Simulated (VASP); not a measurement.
# HfO2: pressure against volume scale, fitted and tested on a withheld row

System: HfO2, 2 Hf and 4 O in the cell, space group P4_2/nmc. From the study “HfO2: structure and properties in VASP”.

Method: PBE; plane waves and PAW (Hf_pv, O) (VASP 6.6.1). Settings shared by all rows: PAW datasets (Hf_pv, O), PAW release PBE 64, 6×6×4 k-mesh, ENCUT 520 eV, ISMEAR 0, SIGMA 0.05 eV. Spin-orbit coupling is left out, and with elements this heavy it would split and shift bands near the edges, and it can change the kind of a small gap. No search among competing phases was made, and a listed structure need not be the one stable at ambient conditions. All values are for a static lattice at zero temperature.

Results; the value marked ? is withheld:

| volume scale | pressure (GPa) |
| --- | --- |
| 0.94 | 17.04 |
| 0.96 | 10.71 |
| 0.98 | 5.01 |
| 1 | -0.12 |
| 1.02 | -4.74 |
| 1.04 | ? |
| 1.06 | -12.64 |

**Question.** Fit the rows given and predict the pressure at volume scale = 1.04.

**Law.** The bulk modulus is B = −dP/d ln V, and it changes with volume, so the pressure is fitted as a parabola in u = ln(V/1). In symbols, P = c0 + c1 u + c2 u², with pressure in GPa.

**Fit.** Least squares on 6 rows gives c0 = -0.12737, c1 = -244.861 and c2 = 520.861.

| volume scale | u | computed | fit | computed − fit |
| --- | --- | --- | --- | --- |
| 0.94 | -0.061875 | 17.04 | 17.018 | 0.022 |
| 0.96 | -0.040822 | 10.71 | 10.736 | -0.026 |
| 0.98 | -0.020203 | 5.01 | 5.032 | -0.022 |
| 1 | 0 | -0.12 | -0.127 | 0.007 |
| 1.02 | 0.019803 | -4.74 | -4.772 | 0.032 |
| 1.06 | 0.058269 | -12.64 | -12.627 | -0.013 |

At V = 1, where u = 0, the slope gives B = −dP/d ln V = 245 GPa. The fit crosses zero pressure at u = -5.2e-4, V = 0.9995.

Shape and fractional positions are held, so this modulus can lie above that of a cell free to relax.

**Prediction.** At volume scale = 1.04, u = 0.039221, so the law predicts -8.930 GPa. The computed value is -8.90 GPa, 0.030 above the prediction (0.3 % of it). The row lies between fitted rows, so this is an interpolation. The miss is 1.3 times the rms residual of the fit, 0.022.

Wall times in the study that this comes from, which may hold more runs than are used here (VASP, SCF, PBE, HfO2, 6 atoms, k-mesh 6×6×4, cutoff 520 eV): 6 runs, 7 to 7.4 s each, on 4 MPI ranks of AMD EPYC 9R45 (Zen 5), shared host.

[Hosts, paths, dates, database ids (printed as entryN), source tags and the programs' standing remarks are cut or masked in the printed files.]

[A measured line is paired with the nearest computed mode of its activity, which favours agreement.]

[In band tables of VASP the shares of atoms and orbitals are scaled to a sum of 1 inside the atoms' spheres.]
